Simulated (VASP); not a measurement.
# Si15N (a cell with a defect) in VASP: a series of runs

Runs on Si15N (a cell with a defect). Level: PBE0. Tasks: single point.

All numbers are computed with VASP 6.6.1; they aren't measurements. Logs are shortened: lines on timing, memory, paths and dates and some standing lists are left out, and cuts for length are marked.

## 1. The cell of the first run

The cell holds a defect, 32 atoms: a = 9.474 Å, b = 9.474 Å, c = 9.474 Å, α = 109.47°, β = 109.47°, γ = 109.47°.

## 2. Single point, PBE0

Contents of POSCAR:

```
Si15N
1.0
   -5.4697269702      5.4697269702      5.4697269702
    5.4697269702     -5.4697269702      5.4697269702
    5.4697269702      5.4697269702     -5.4697269702
Si N
30 2
Direct
    0.0000000000      0.0000000000      0.2500000000
    0.0000000000      0.2500000000      0.0000000000
    0.0000000000      0.5000000000      0.7500000000
    0.0000000000      0.7500000000      0.5000000000
    0.2500000000      0.0000000000      0.0000000000
    0.2500000000      0.2500000000      0.7500000000
    0.2500000000      0.7500000000      0.2500000000
    0.5000000000      0.0000000000      0.7500000000
    0.5000000000      0.2500000000      0.5000000000
    0.5000000000      0.5000000000      0.2500000000
    0.5000000000      0.7500000000      0.0000000000
    0.7500000000      0.0000000000      0.5000000000
    0.7500000000      0.2500000000      0.2500000000
    0.7500000000      0.5000000000      0.0000000000
    0.7500000000      0.7500000000      0.7500000000
    0.0000000000      0.0000000000      0.5000000000
    0.0000000000      0.2500000000      0.2500000000
    0.0000000000      0.5000000000      0.0000000000
    0.0000000000      0.7500000000      0.7500000000
    0.2500000000      0.0000000000      0.2500000000
    0.2500000000      0.2500000000      0.0000000000
    0.2500000000      0.5000000000      0.7500000000
    0.2500000000      0.7500000000      0.5000000000
    0.5000000000      0.0000000000      0.0000000000
    0.5000000000      0.2500000000      0.7500000000
    0.5000000000      0.7500000000      0.2500000000
    0.7500000000      0.0000000000      0.7500000000
    0.7500000000      0.2500000000      0.5000000000
    0.7500000000      0.5000000000      0.2500000000
    0.7500000000      0.7500000000      0.0000000000
    0.2500000000      0.5000000000      0.5000000000
    0.5000000000      0.5000000000      0.5000000000
```

Contents of INCAR.step1:

```
ALGO = Normal
EDIFF = 1E-5
ENCUT = 520
GGA = PE
GGA_COMPAT = F
ISIF = 2
ISMEAR = -1
LASPH = T
LCHARG = F
LREAL = Auto
LWAVE = T
NBANDS = 87
NELM = 120
PREC = Accurate
SIGMA = 0.01
```

Contents of INCAR.step2:

```
AEXX = 0.25
ALGO = Normal
EDIFF = 1E-6
ENCUT = 520
GGA = PE
GGA_COMPAT = F
ISIF = 2
ISMEAR = -1
ISTART = 1
LASPH = T
LCHARG = F
LHFCALC = T
LREAL = Auto
LWAVE = F
NBANDS = 87
NELM = 120
PREC = Accurate
PRECFOCK = Fast
SIGMA = 0.01
```

Contents of KPOINTS:

```
Automatic mesh
0
Gamma
  1 1 1
  0.25 0.25 0.25
```

Potentials or basis: VASP PAW PBE potentials, release 64 (Si, N).

The run is started by

```sh
$ cat potpaw_PBE.64/Si/POTCAR potpaw_PBE.64/N/POTCAR > POTCAR
$ cp INCAR.step1 INCAR
$ mpirun -np 1 vasp_std > vasp.out
$ cp INCAR.step2 INCAR
$ mpirun -np 1 vasp_std > vasp.out
```

OUTCAR:

```text
AEXX = 0.25
   EDIFF = 1E-6
   ENCUT = 520
   GGA = PE
   ISIF = 2
   ISMEAR = -1
   ISTART = 1
   LASPH = T
   LHFCALC = T
   LREAL = Auto
   NELM = 120
   PREC = Accurate
   PRECFOCK = Fast

 ion  position               nearest neighbor table
   1  0.000  0.000  0.250-  16 2.37  17 2.37  20 2.37  30 2.37
   2  0.000  0.250  0.000-  17 2.37  18 2.37  21 2.37  27 2.37
   3  0.000  0.500  0.750-  18 2.37  19 2.37  22 2.37  28 2.37
   4  0.000  0.750  0.500-  16 2.37  19 2.37  23 2.37  29 2.37
   5  0.250  0.000  0.000-  19 2.37  20 2.37  21 2.37  24 2.37
   6  0.250  0.250  0.750-  16 2.37  21 2.37  22 2.37  25 2.37
[... 22 lines left out ...]
  29  0.750  0.500  0.250-   4 2.37  10 2.37  13 2.37  14 2.37
  30  0.750  0.750  0.000-   1 2.37  11 2.37  14 2.37  15 2.37
  31  0.250  0.500  0.500-  17 2.37  22 2.37  23 2.37
  32  0.500  0.500  0.500-   9 2.37  10 2.37  15 2.37

  LATTYP: Found a body centered cubic cell.
 ALAT       =    10.9394539404

  Lattice vectors:

 A1 = (  -5.4697269702,   5.4697269702,   5.4697269702)
 A2 = (   5.4697269702,  -5.4697269702,   5.4697269702)
 A3 = (   5.4697269702,   5.4697269702,  -5.4697269702)

Analysis of symmetry for initial positions (statically):
=====================================================================
 Subroutine PRICEL returns:
 Original cell was already a primitive cell.

 Routine SETGRP: Setting up the symmetry group for a
 body centered cubic supercell.

 Subroutine GETGRP returns: Found 12 space group operations
 (whereof  2 operations were pure point group operations)
 out of a pool of 48 trial point group operations.

The static configuration has the point symmetry C_1h.
 The point group associated with its full space group is D_3d.

Analysis of symmetry for dynamics (positions and initial velocities):
=====================================================================
 Subroutine PRICEL returns:
 Original cell was already a primitive cell.

 Routine SETGRP: Setting up the symmetry group for a
 body centered cubic supercell.

 Subroutine GETGRP returns: Found 12 space group operations
 (whereof  2 operations were pure point group operations)
 out of a pool of 48 trial point group operations.

The dynamic configuration has the point symmetry C_1h.
 The point group associated with its full space group is D_3d.

 Subroutine INISYM returns: Found 12 space group operations
 (whereof  2 operations are pure point group operations),
 and found     1 'primitive' translations

----------------------------------------------------------------------------------------

                                     Primitive cell

  volume of cell :     654.5713

  direct lattice vectors                    reciprocal lattice vectors
    -5.469726970  5.469726970  5.469726970     0.000000000  0.091412241  0.091412241
     5.469726970 -5.469726970  5.469726970     0.091412241  0.000000000  0.091412241
     5.469726970  5.469726970 -5.469726970     0.091412241  0.091412241  0.000000000

  length of vectors
     9.473845016  9.473845016  9.473845016     0.129276431  0.129276431  0.129276431

  position of ions in fractional coordinates (direct lattice)
     0.000000000  0.000000000  0.250000000
     0.000000000  0.250000000  0.000000000
     0.000000000  0.500000000  0.750000000
     0.000000000  0.750000000  0.500000000
     0.250000000  0.000000000  0.000000000
     0.250000000  0.250000000  0.750000000
[... 24 lines left out ...]
     0.250000000  0.500000000  0.500000000
     0.500000000  0.500000000  0.500000000

  ion indices of the primitive-cell ions
   primitive index   ion index
                 1           1
                 2           2
                 3           3
                 4           4
                 5           5
                 6           6
[... 24 lines left out ...]
                31          31
                32          32

----------------------------------------------------------------------------------------

 KPOINTS: Automatic mesh

Automatic generation of k-mesh.
 Grid dimensions read from file:
 generate k-points for:    1    1    1

 Generating k-lattice:

  Cartesian coordinates                     Fractional coordinates (reciprocal lattice)
     0.000000000  0.091412241  0.091412241     1.000000000  0.000000000  0.000000000
     0.091412241  0.000000000  0.091412241     0.000000000  1.000000000  0.000000000
     0.091412241  0.091412241  0.000000000     0.000000000  0.000000000  1.000000000

  Length of vectors
     0.129276431  0.129276431  0.129276431

  Shift w.r.t. Gamma in fractional coordinates (k-lattice)
     0.250000000  0.250000000  0.250000000

 Subroutine IBZKPT returns following result:
 ===========================================

 Found      1 irreducible k-points:

 Following reciprocal coordinates:
            Coordinates               Weight
  0.250000  0.250000  0.250000      2.000000
   k-points           NKPTS =      1   k-points in BZ     NKDIM =      2   number of bands    NBANDS=     87
   number of dos      NEDOS =    301   number of ions     NIONS =     32
   total plane-waves  NPLWV = 343000
   dimension x,y,z NGX =    70 NGY =   70 NGZ =   70
   dimension x,y,z NGXF=   140 NGYF=  140 NGZF=  140
   ions per type =              30   2
   NGX,Y,Z   is equivalent  to a cutoff of  12.28, 12.28, 12.28 a.u.
   NGXF,Y,Z  is equivalent  to a cutoff of  24.57, 24.57, 24.57 a.u.
 SYSTEM =  unknown system
   PREC   = accura    normal or accurate (medium, high low for compatibility)
   ISTART =      1    job   : 0-new  1-cont  2-samecut
   ICHARG =      0    charge: 1-file 2-atom 10-const
   ISPIN  =      1    spin polarized calculation?
   LNONCOLLINEAR =      F non collinear calculations
   LSORBIT =      F    spin-orbit coupling
   LASPH  =      T    aspherical Exc in radial PAW
   ENCUT  =  520.0 eV  38.22 Ry    6.18 a.u.  17.62 17.62 17.62*2*pi/ulx,y,z
   NELM   =    120;   NELMIN=  2; NELMDL=  0     # of ELM steps
   EDIFF  = 0.1E-05   stopping-criterion for ELM
   LREAL  =      T    real-space projection
   EDIFFG = 0.1E-04   stopping-criterion for IOM
   NSW    =      0    number of steps for IOM
   IBRION =     -1    ionic relax: 0-MD 1-quasi-New 2-CG
   NFREE  =      0    steps in history (QN), initial steepest desc. (CG)
   ISIF   =      2    stress and relaxation
   ISYM   =      3    0-nonsym 1-usesym 2-fastsym
   POTIM  = 0.5000    time-step for ionic-motion
   TEBEG  =    0.0;   TEEND  =   0.0 temperature during run
   PSTRESS=    0.0 pullay stress
   NELECT =     130.0000    total number of electrons
   NUPDOWN=      -1.0000    fix difference up-down
   EMIN   =  10.00;   EMAX   =-10.00  energy-range for DOS
   EFERMI =   0.00;   METHOD = LEGACY
   ISMEAR =    -1;   SIGMA  =   0.01  broadening in eV -4-tet -1-fermi 0-gaus
   EFERMI_NEDOS =   21; number of points for ismear=-14 and -15
   IALGO  =     38    algorithm
   IMIX   =      1    mixing-type and parameters
     AMIX     =   0.40;   BMIX     =  1.00
     AMIX_MAG =   1.60;   BMIX_MAG =  1.00
  volume/ion in A,a.u.               =      20.46       138.04
  Fermi-wavevector in a.u.,A,eV,Ry     =   0.955147  1.804966 12.412679  0.912306
  Thomas-Fermi vector in A             =   2.083958
   LORBIT       =      0    0 simple, 1 ext, 2 COOP (PROOUT), +10 PAW based schemes
   GGA     = PE    functional components
   LHFCALC =     T    Hartree Fock is set to
   PRECFOCK=fast      Normal, Fast or Accurate (Low or Medium for compatibility)
   ENCUT4O =  -1.0   cutoff for four orbital integrals eV
   NKREDX  =     1    reduce k-point grid by
   NKREDY  =     1    reduce k-point grid by
   NKREDZ  =     1    reduce k-point grid by
   AEXX    =    0.2500 exact exchange contribution
   HFSCREEN=    0.0000 screening length (either q_TF or 0.3 A-1)
   HFSCREENC=   0.0000 screening length for correlation (either q_TF or 0.3 A-1)
   ENCUTFOCK=  -1.0 apply spherical cutoff to Coloumb kernel
   IVDW    =     0    specifies the selected vdW correction
   LEPSILON=     F    determine dielectric tensor
   LRPA    =     F    only Hartree local field effects (RPA)
 non-spin polarized calculation
  energy-cutoff  :      520.00
  volume of cell :      654.57
 maximum number of plane-waves:     17604
 NGX is ok and might be reduce to    70
  NGX = 36; NGY = 36; NGZ = 36

 number of electron     130.0000006 magnetization

 Free energy of the ion-electron system (eV)
  ---------------------------------------------------
  ext. energy  EPLUGINS =         0.00000000
  ---------------------------------------------------
  free energy    TOTEN  =      -216.75218661 eV

  energy without entropy =     -216.75218661  energy(sigma->0) =     -216.75218661

 E-fermi :   4.4870     XC(G=0):  -7.3049

 val. band max:        4.2059444788   @ k =   0.2500   0.2500   0.2500
 cond. band min:       6.3353830540   @ k =   0.2500   0.2500   0.2500
 fundamental gap:      2.1294385751
 Fermi energy:         4.4870289808

 k-point     1 :       0.2500    0.2500    0.2500
  band No.  band energies     occupation
      1     -10.4406      2.00000
      2      -9.5815      2.00000
      3      -7.8835      2.00000
      4      -7.8835      2.00000
      5      -7.6808      2.00000
      6      -7.1546      2.00000
[... 69 lines left out ...]
     76       7.6652      0.00000
     77       7.6652      0.00000
 [bands above 77 left out]

------------------------ aborting loop because EDIFF is reached ----------------------------------------

  FORCE on cell =-STRESS in cart. coord.  units (eV):
  Direction    XX          YY          ZZ          XY          YZ          ZX
  --------------------------------------------------------------------------------------
  -------------------------------------------------------------------------------------
  Total      -22.6613579    -22.6613579    -22.6613579     -5.8111535      5.8111535     -5.8111535
  in kB      -55.4676257    -55.4676257    -55.4676257    -14.2238116     14.2238116    -14.2238116
  external PRESSURE =     -55.4676257 kB  Pullay stress =       0.0000000 kB

 VOLUME and BASIS-vectors are now :
 -----------------------------------------------------------------------------
  energy-cutoff  :      520.00
  volume of cell :      654.57
      direct lattice vectors                 reciprocal lattice vectors
    -5.469726970  5.469726970  5.469726970     0.000000000  0.091412241  0.091412241
     5.469726970 -5.469726970  5.469726970     0.091412241  0.000000000  0.091412241
     5.469726970  5.469726970 -5.469726970     0.091412241  0.091412241  0.000000000

 POSITION                                       TOTAL-FORCE (eV/Angst)
 -----------------------------------------------------------------------------------
      1.36743      1.36743     -1.36743         0.121382      0.089068      0.186443
      1.36743     -1.36743      1.36743         0.121382      0.186443      0.089068
      6.83716      1.36743     -1.36743        -0.083617     -0.018779      0.083617
      6.83716     -1.36743      1.36743        -0.083617      0.083617     -0.018779
     -1.36743      1.36743      1.36743        -0.061067      0.000453      0.000453
      4.10230      4.10230     -1.36743        -0.089068     -0.121382      0.186443
[... 24 lines left out ...]
      4.10230      1.36743      1.36743         0.985909     -0.985909     -0.985909
      2.73486      2.73486      2.73486        -0.985909      0.985909      0.985909
 -----------------------------------------------------------------------------------
    total drift:                               -0.000000      0.000000     -0.000000

  FREE ENERGIE OF THE ION-ELECTRON SYSTEM (eV)
  ---------------------------------------------------
  free  energy   TOTEN  =      -216.7521866133 eV

  energy  without entropy=     -216.7521866133  energy(sigma->0) =     -216.75218661
```

Wall time 12 min (1 thread of Oxide Virtual Turin-like, shared host); peak memory 0.77 GiB.

What came out:

```yaml
Free_energy: -216.7522 eV
Pressure: -5.5 GPa
Largest_force: 2.319 eV/Å
Band_gap_on_the_k_mesh: 2.13 eV
```

Forces on the atoms (eV/Å):
```
Si   0.121  0.089  0.186
Si   0.121  0.186  0.089
Si  -0.084 -0.019  0.084
Si  -0.084  0.084 -0.019
Si  -0.061  0.000  0.000
Si  -0.089 -0.121  0.186
Si  -0.089  0.186 -0.121
Si  -0.186  0.089 -0.121
Si   1.143 -1.143  1.662
Si   1.143  1.662 -1.143
Si  -0.186 -0.121  0.089
Si   0.000  0.000  0.061
Si   0.019  0.084  0.084
Si   0.000  0.061  0.000
Si  -1.662 -1.143 -1.143
Si   0.000  0.000 -0.061
Si   1.662  1.143  1.143
Si   0.000 -0.061  0.000
Si  -0.019 -0.084 -0.084
Si   0.186 -0.089  0.121
Si   0.186  0.121 -0.089
Si  -1.143 -1.662  1.143
Si  -1.143  1.143 -1.662
Si   0.061  0.000  0.000
Si   0.089 -0.186  0.121
Si   0.089  0.121 -0.186
Si  -0.121 -0.089 -0.186
Si   0.084 -0.084  0.019
Si   0.084  0.019 -0.084
Si  -0.121 -0.186 -0.089
N    0.986 -0.986 -0.986
N   -0.986  0.986  0.986
```

Caveat: the k points lie up to 0.81 Å⁻¹ apart; the PAW data sets were made with another functional, which shifts forces and pressure a little.

## 3. Single point, PBE0

POSCAR is that of step 2.

Contents of INCAR.step1:

```
ALGO = Normal
EDIFF = 1E-5
ENCUT = 520
GGA = PE
GGA_COMPAT = False
ISIF = 2
ISMEAR = -1
LASPH = True
LCHARG = False
LREAL = Auto
LWAVE = True
NBANDS = 87
NELECT = 128.0
NELM = 120
PREC = Accurate
SIGMA = 0.01
```

Contents of INCAR.step2:

```
AEXX = 0.25
ALGO = Normal
EDIFF = 1E-6
ENCUT = 520
GGA = PE
GGA_COMPAT = False
ISIF = 2
ISMEAR = -1
ISTART = 1
LASPH = True
LCHARG = False
LHFCALC = True
LREAL = Auto
LWAVE = False
NBANDS = 87
NELECT = 128.0
NELM = 120
PREC = Accurate
PRECFOCK = Fast
SIGMA = 0.01
```

KPOINTS is that of step 2.

Potentials or basis: VASP PAW PBE potentials, release 64 (Si, N).

The run is started by

```sh
$ cat potpaw_PBE.64/Si/POTCAR potpaw_PBE.64/N/POTCAR > POTCAR
$ cp INCAR.step1 INCAR
$ mpirun -np 1 vasp_std > vasp.out
$ cp INCAR.step2 INCAR
$ mpirun -np 1 vasp_std > vasp.out
```

Wall time 14 min (1 thread of Oxide Virtual Turin-like, shared host); peak memory 0.77 GiB.

It converged, with:

```
Free energy   : -225.9539 eV
Largest force : 1.740 eV/Å
```

Forces in eV/Å, atoms in the order of the input:
```
Si   0.078  0.225  0.232
Si   0.078  0.232  0.225
Si  -0.089 -0.492  0.089
Si  -0.089  0.089 -0.492
Si   0.168 -0.015 -0.015
Si  -0.225 -0.078  0.232
Si  -0.225  0.232 -0.078
Si  -0.232  0.225 -0.078
Si   1.111 -1.111  0.749
Si   1.111  0.749 -1.111
Si  -0.232 -0.078  0.225
Si   0.015 -0.015 -0.168
Si   0.492  0.089  0.089
Si   0.015 -0.168 -0.015
Si  -0.749 -1.111 -1.111
Si  -0.015  0.015  0.168
Si   0.749  1.111  1.111
Si  -0.015  0.168  0.015
Si  -0.492 -0.089 -0.089
Si   0.232 -0.225  0.078
Si   0.232  0.078 -0.225
Si  -1.111 -0.749  1.111
Si  -1.111  1.111 -0.749
Si  -0.168  0.015  0.015
Si   0.225 -0.232  0.078
Si   0.225  0.078 -0.232
Si  -0.078 -0.225 -0.232
Si   0.089 -0.089  0.492
Si   0.089  0.492 -0.089
Si  -0.078 -0.232 -0.225
N    0.452 -0.452 -0.452
N   -0.452  0.452  0.452
```

Levels at points of the mesh, in eV from the Fermi level:
```tsv
k point	band 61	band 62	band 63	band 64	band 65	band 66	band 67	band 68
(0.25, 0.25, 0.25)	-0.33	-0.25	-0.25	-0.25	1.03	2.38	3.13	3.42
```

Caveat: the k points lie up to 0.81 Å⁻¹ apart, too coarse for converged energies, forces and pressures; the cell carries a net charge on a neutralising background, which shifts energy and pressure; the cell is charged against a uniform background, so pressure and absolute levels hang on convention; the PAW data sets were made with another functional, which shifts forces and pressure a little.
